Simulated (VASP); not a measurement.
# ZnNi3N (Pm-3m) in VASP: single point with PBEsol

Aim: the single point of ZnNi3N with PBEsol.

Program: VASP 6.6.1. These are calculated values, not measurements. Logs are shortened: lines on timing, memory, paths and dates and some standing lists are left out, and cuts for length are marked.

### Step 1. The cell of the first run

The structure is cubic, space group Pm-3m (No. 221). Conventional cell: a = 3.727 Å, b = 3.727 Å, c = 3.727 Å, α = 90.00°, β = 90.00°, γ = 90.00°. Zn (site symmetry m-3m) has 12 Ni at 2.64 Å and 8 N at 3.23 Å within 3.5 Å. Within 2.5 Å of Ni (site symmetry 4/mmm) lie 2 N at 1.86 Å. Within 2.5 Å of N (site symmetry m-3m) lie 6 Ni at 1.86 Å.

### Step 2. Single point, PBEsol, collinear spin, ferromagnetic start

The input, INCAR:

```
SYSTEM = ZnNi3N
ALGO = Normal
EDIFF = 1E-7
ENCUT = 520
GGA = PS
ISIF = 2
ISMEAR = -1
ISPIN = 2
LASPH = .True.
LCHARG = .False.
LMAXMIX = 4
LORBIT = 11
LREAL = .False.
LWAVE = .False.
MAGMOM = 0 1.5 1.5 1.5 0
NBANDS = 36
NELM = 150
PREC = Accurate
SIGMA = 0.15
```

The input, KPOINTS:

```
k-points
0
Gamma
  6 6 6
  0 0 0
```

The input, POSCAR:

```
ZnNi3N
1.0
    3.7270130000      0.0000000000      0.0000000000
    0.0000000000      3.7270130000      0.0000000000
    0.0000000000      0.0000000000      3.7270130000
Zn Ni N
1 3 1
Direct
    0.0000000000      0.0000000000      0.0000000000
    0.0000000000      0.5000000000      0.5000000000
    0.5000000000      0.5000000000      0.0000000000
    0.5000000000      0.0000000000      0.5000000000
    0.5000000000      0.5000000000      0.5000000000
```

Potentials or basis: VASP PAW PBE potentials, release 64 (Zn, Ni, N).

On the command line:

```sh
$ cat potpaw_PBE.64/Zn/POTCAR potpaw_PBE.64/Ni/POTCAR potpaw_PBE.64/N/POTCAR > POTCAR
$ mpirun -np 1 vasp_std > vasp.out
```

OUTCAR:

```text
SYSTEM = ZnNi3N
   EDIFF = 1E-7
   ENCUT = 520
   GGA = PS
   ISIF = 2
   ISMEAR = -1
   ISPIN = 2
   LASPH = .True.
   LORBIT = 11
   LREAL = .False.
   NELM = 150
   PREC = Accurate

 ion  position               nearest neighbor table
   1  0.000  0.000  0.000-   2 2.64   3 2.64   4 2.64   2 2.64   4 2.64   2 2.64   3 2.64   2 2.64
                             3 2.64   4 2.64   4 2.64   3 2.64
   2  0.000  0.500  0.500-   5 1.86   5 1.86   4 2.64   1 2.64   1 2.64   3 2.64   1 2.64   4 2.64
                             1 2.64   3 2.64   4 2.64   3 2.64   3 2.64   4 2.64
   3  0.500  0.500  0.000-   5 1.86   5 1.86   4 2.64   1 2.64   2 2.64   4 2.64   2 2.64   1 2.64
                             4 2.64   4 2.64   1 2.64   2 2.64   2 2.64   1 2.64
   4  0.500  0.000  0.500-   5 1.86   5 1.86   3 2.64   1 2.64   1 2.64   3 2.64   2 2.64   3 2.64
                             2 2.64   3 2.64   1 2.64   2 2.64   1 2.64   2 2.64
   5  0.500  0.500  0.500-   2 1.86   3 1.86   4 1.86   3 1.86   4 1.86   2 1.86

  LATTYP: Found a simple cubic cell.
 ALAT       =     3.7270130000

  Lattice vectors:

 A1 = (   3.7270130000,   0.0000000000,   0.0000000000)
 A2 = (   0.0000000000,   3.7270130000,   0.0000000000)
 A3 = (   0.0000000000,   0.0000000000,   3.7270130000)

Analysis of symmetry for initial positions (statically):
=====================================================================
 Subroutine PRICEL returns:
 Original cell was already a primitive cell.

 Routine SETGRP: Setting up the symmetry group for a
 simple cubic supercell.

 Subroutine GETGRP returns: Found 48 space group operations
 (whereof 48 operations were pure point group operations)
 out of a pool of 48 trial point group operations.

The static configuration has the point symmetry O_h .

Analysis of symmetry for dynamics (positions and initial velocities):
=====================================================================
 Subroutine PRICEL returns:
 Original cell was already a primitive cell.

 Routine SETGRP: Setting up the symmetry group for a
 simple cubic supercell.

 Subroutine GETGRP returns: Found 48 space group operations
 (whereof 48 operations were pure point group operations)
 out of a pool of 48 trial point group operations.

The dynamic configuration has the point symmetry O_h .

Analysis of structural, dynamic, and magnetic symmetry:
=====================================================================
 Subroutine PRICEL returns:
 Original cell was already a primitive cell.

 Routine SETGRP: Setting up the symmetry group for a
 simple cubic supercell.

 Subroutine GETGRP returns: Found 48 space group operations
 (whereof 48 operations were pure point group operations)
 out of a pool of 48 trial point group operations.

The overall configuration has the point symmetry O_h .

 Subroutine INISYM returns: Found 48 space group operations
 (whereof 48 operations are pure point group operations),
 and found     1 'primitive' translations

----------------------------------------------------------------------------------------

                                     Primitive cell

  volume of cell :      51.7705

  direct lattice vectors                    reciprocal lattice vectors
     3.727013000  0.000000000  0.000000000     0.268311380  0.000000000  0.000000000
     0.000000000  3.727013000  0.000000000     0.000000000  0.268311380  0.000000000
     0.000000000  0.000000000  3.727013000     0.000000000  0.000000000  0.268311380

  length of vectors
     3.727013000  3.727013000  3.727013000     0.268311380  0.268311380  0.268311380

  position of ions in fractional coordinates (direct lattice)
     0.000000000  0.000000000  0.000000000
     0.000000000  0.500000000  0.500000000
     0.500000000  0.500000000  0.000000000
     0.500000000  0.000000000  0.500000000
     0.500000000  0.500000000  0.500000000

  ion indices of the primitive-cell ions
   primitive index   ion index
                 1           1
                 2           2
                 3           3
                 4           4
[... 30 lines left out ...]
  0.000000  0.000000  0.000000      1.000000
  0.166667  0.000000  0.000000      6.000000
  0.333333  0.000000  0.000000      6.000000
  0.500000  0.000000  0.000000      3.000000
  0.166667  0.166667  0.000000     12.000000
  0.333333  0.166667  0.000000     24.000000
[... 12 lines left out ...]
  0.500000  0.500000  0.333333      6.000000
  0.500000  0.500000  0.500000      1.000000
   k-points           NKPTS =     20   k-points in BZ     NKDIM =     20   number of bands    NBANDS=     36
   number of dos      NEDOS =    301   number of ions     NIONS =      5
   total plane-waves  NPLWV =  21952
   dimension x,y,z NGX =    28 NGY =   28 NGZ =   28
   dimension x,y,z NGXF=    56 NGYF=   56 NGZF=   56
   ions per type =               1   3   1
   NGX,Y,Z   is equivalent  to a cutoff of  12.49, 12.49, 12.49 a.u.
   NGXF,Y,Z  is equivalent  to a cutoff of  24.98, 24.98, 24.98 a.u.
 SYSTEM =  ZnNi3N
   PREC   = accura    normal or accurate (medium, high low for compatibility)
   ISTART =      0    job   : 0-new  1-cont  2-samecut
   ICHARG =      2    charge: 1-file 2-atom 10-const
   ISPIN  =      2    spin polarized calculation?
   LNONCOLLINEAR =      F non collinear calculations
   LSORBIT =      F    spin-orbit coupling
   LASPH  =      T    aspherical Exc in radial PAW
   ENCUT  =  520.0 eV  38.22 Ry    6.18 a.u.   6.93  6.93  6.93*2*pi/ulx,y,z
   NELM   =    150;   NELMIN=  2; NELMDL= -5     # of ELM steps
   EDIFF  = 0.1E-06   stopping-criterion for ELM
   LREAL  =      F    real-space projection
   EDIFFG = 0.1E-05   stopping-criterion for IOM
   NSW    =      0    number of steps for IOM
   IBRION =     -1    ionic relax: 0-MD 1-quasi-New 2-CG
   NFREE  =      0    steps in history (QN), initial steepest desc. (CG)
   ISIF   =      2    stress and relaxation
   ISYM   =      2    0-nonsym 1-usesym 2-fastsym
   POTIM  = 0.5000    time-step for ionic-motion
   TEBEG  =    0.0;   TEEND  =   0.0 temperature during run
   PSTRESS=    0.0 pullay stress
   NELECT =      47.0000    total number of electrons
   NUPDOWN=      -1.0000    fix difference up-down
   EMIN   =  10.00;   EMAX   =-10.00  energy-range for DOS
   EFERMI =   0.00;   METHOD = LEGACY
   ISMEAR =    -1;   SIGMA  =   0.15  broadening in eV -4-tet -1-fermi 0-gaus
   EFERMI_NEDOS =   21; number of points for ismear=-14 and -15
   IALGO  =     38    algorithm
   IMIX   =      4    mixing-type and parameters
     AMIX     =   0.40;   BMIX     =  1.00
     AMIX_MAG =   1.60;   BMIX_MAG =  1.00
  volume/ion in A,a.u.               =      10.35        69.87
  Fermi-wavevector in a.u.,A,eV,Ry     =   1.585185  2.995565 34.188864  2.512811
  Thomas-Fermi vector in A             =   2.684688
   LORBIT       =     11    0 simple, 1 ext, 2 COOP (PROOUT), +10 PAW based schemes
   GGA     = PS    functional components
   LHFCALC =     F    Hartree Fock is set to
   AEXX    =    0.0000 exact exchange contribution
   IVDW    =     0    specifies the selected vdW correction
   LEPSILON=     F    determine dielectric tensor
   LRPA    =     F    only Hartree local field effects (RPA)
 spin polarized calculation
  energy-cutoff  :      520.00
  volume of cell :       51.77
 maximum number of plane-waves:      1412
 NGX is ok and might be reduce to    28
   NGX = 13   NGY = 13   NGZ = 13

 number of electron      46.9999958 magnetization      -0.0221177

 number of electron      46.9999958 magnetization       0.0010443

 Free energy of the ion-electron system (eV)
  ---------------------------------------------------
  ext. energy  EPLUGINS =         0.00000000
  ---------------------------------------------------
  free energy    TOTEN  =       -29.82200130 eV

  energy without entropy =      -29.59737899  energy(sigma->0) =      -29.70969015

 E-fermi :   7.9953     XC(G=0): -13.1318

 val. band max:        7.9527785291   @ k =   0.5000   0.3333   0.0000
 cond. band min:       8.0196635362   @ k =   0.3333   0.3333   0.3333
 fundamental gap:      0.0668850071
 Fermi energy:         7.9953461922

 spin component 1

 k-point     1 :       0.0000    0.0000    0.0000
  band No.  band energies     occupation
      1      -9.6726      1.00000
      2      -0.0413      1.00000
      3       0.5820      1.00000
      4       0.5820      1.00000
      5       0.7768      1.00000
      6       0.7768      1.00000
[... 749 lines left out ...]
     34      25.5351      0.00000
     35      25.5351      0.00000
 Fermi energy:         7.9953461922

 spin component 2

 k-point     1 :       0.0000    0.0000    0.0000
  band No.  band energies     occupation
      1      -9.6724      1.00000
      2      -0.0413      1.00000
      3       0.5820      1.00000
      4       0.5820      1.00000
      5       0.7767      1.00000
      6       0.7767      1.00000
[... 749 lines left out ...]
     34      25.5351      0.00000
     35      25.5351      0.00000
 [bands above 35 left out]

------------------------ aborting loop because EDIFF is reached ----------------------------------------

  FORCE on cell =-STRESS in cart. coord.  units (eV):
  Direction    XX          YY          ZZ          XY          YZ          ZX
  --------------------------------------------------------------------------------------
  -------------------------------------------------------------------------------------
  Total       -0.6498055     -0.6498055     -0.6498055      0.0000000     -0.0000000      0.0000000
  in kB      -20.1099619    -20.1099619    -20.1099619      0.0000000     -0.0000000      0.0000000
  external PRESSURE =     -20.1099619 kB  Pullay stress =       0.0000000 kB

 VOLUME and BASIS-vectors are now :
 -----------------------------------------------------------------------------
  energy-cutoff  :      520.00
  volume of cell :       51.77
      direct lattice vectors                 reciprocal lattice vectors
     3.727013000  0.000000000  0.000000000     0.268311380  0.000000000  0.000000000
     0.000000000  3.727013000  0.000000000     0.000000000  0.268311380  0.000000000
     0.000000000  0.000000000  3.727013000     0.000000000  0.000000000  0.268311380

 POSITION                                       TOTAL-FORCE (eV/Angst)
 -----------------------------------------------------------------------------------
      0.00000      0.00000      0.00000         0.000000      0.000000      0.000000
      0.00000      1.86351      1.86351         0.000000      0.000000      0.000000
      1.86351      1.86351      0.00000         0.000000      0.000000      0.000000
      1.86351      0.00000      1.86351         0.000000      0.000000      0.000000
      1.86351      1.86351      1.86351         0.000000      0.000000      0.000000
 -----------------------------------------------------------------------------------
    total drift:                                0.000000      0.000000      0.000000

  FREE ENERGIE OF THE ION-ELECTRON SYSTEM (eV)
  ---------------------------------------------------
  free  energy   TOTEN  =       -29.8220013008 eV

  energy  without entropy=      -29.5973789911  energy(sigma->0) =      -29.70969015

 total charge

# of ion       s       p       d       tot
------------------------------------------
    1        0.569   0.481   9.753  10.802
    2        0.440   0.587   8.485   9.512
    3        0.440   0.587   8.485   9.512
    4        0.440   0.587   8.485   9.512
    5        1.224   2.510   0.000   3.733
--------------------------------------------------
tot          3.112   4.752  35.208  43.073

 magnetization (x)

# of ion       s       p       d       tot
------------------------------------------
    1       -0.000  -0.000  -0.000  -0.000
    2        0.000  -0.000   0.000   0.000
    3        0.000  -0.000   0.000   0.000
    4        0.000  -0.000   0.000   0.000
    5        0.000   0.000   0.000   0.000
--------------------------------------------------
tot          0.000   0.000   0.001   0.001
```

Wall time 2.5 min (1 thread of Intel Xeon 8481C, shared host); peak memory 0.21 GiB.

What came out:

```yaml
Free_energy: -29.8220 eV
Pressure: -2.0 GPa
Net_moment: 0.00 μB per cell
Valence_electrons_inside_the_program's_atomic_spheres: Zn 10.80; Ni 9.51; N 3.73
```

Levels at points of the mesh, in eV from the Fermi level:
Spin up:
| k point | band 20 | band 21 | band 22 | band 23 | band 24 | band 25 | band 26 | band 27 | band 28 | band 29 |
| --- | --- | --- | --- | --- | --- | --- | --- | --- | --- | --- |
| (0.00, 0.00, 0.00) | -1.33 | -0.77 | -0.77 | -0.77 | -0.51 | 1.46 | 3.60 | 3.60 | 3.60 | 6.08 |
| (0.50, 0.00, 0.00) | -1.48 | -1.09 | -0.77 | -0.63 | -0.63 | 1.77 | 2.20 | 5.13 | 5.13 | 7.26 |
| (0.50, 0.50, 0.00) | -1.48 | -1.12 | -0.48 | -0.22 | -0.22 | 0.09 | 4.08 | 4.08 | 4.10 | 7.99 |
| (0.50, 0.50, 0.50) | -1.08 | -1.08 | -0.72 | -0.72 | -0.72 | 1.07 | 1.07 | 1.07 | 2.52 | 8.57 |
Spin down:
```tsv
k point	band 22	band 23	band 24	band 25	band 26	band 27
(0.00, 0.00, 0.00)	-0.77	-0.77	-0.51	1.46	3.60	3.60
(0.50, 0.00, 0.00)	-0.76	-0.63	-0.63	1.77	2.20	5.13
(0.50, 0.50, 0.00)	-0.48	-0.22	-0.22	0.09	4.08	4.08
(0.50, 0.50, 0.50)	-0.72	-0.72	-0.72	1.07	1.07	1.07
```

Caveat: the moments typed at the start vanished in this run; the PAW data sets were made with another functional, which shifts forces and pressure a little.
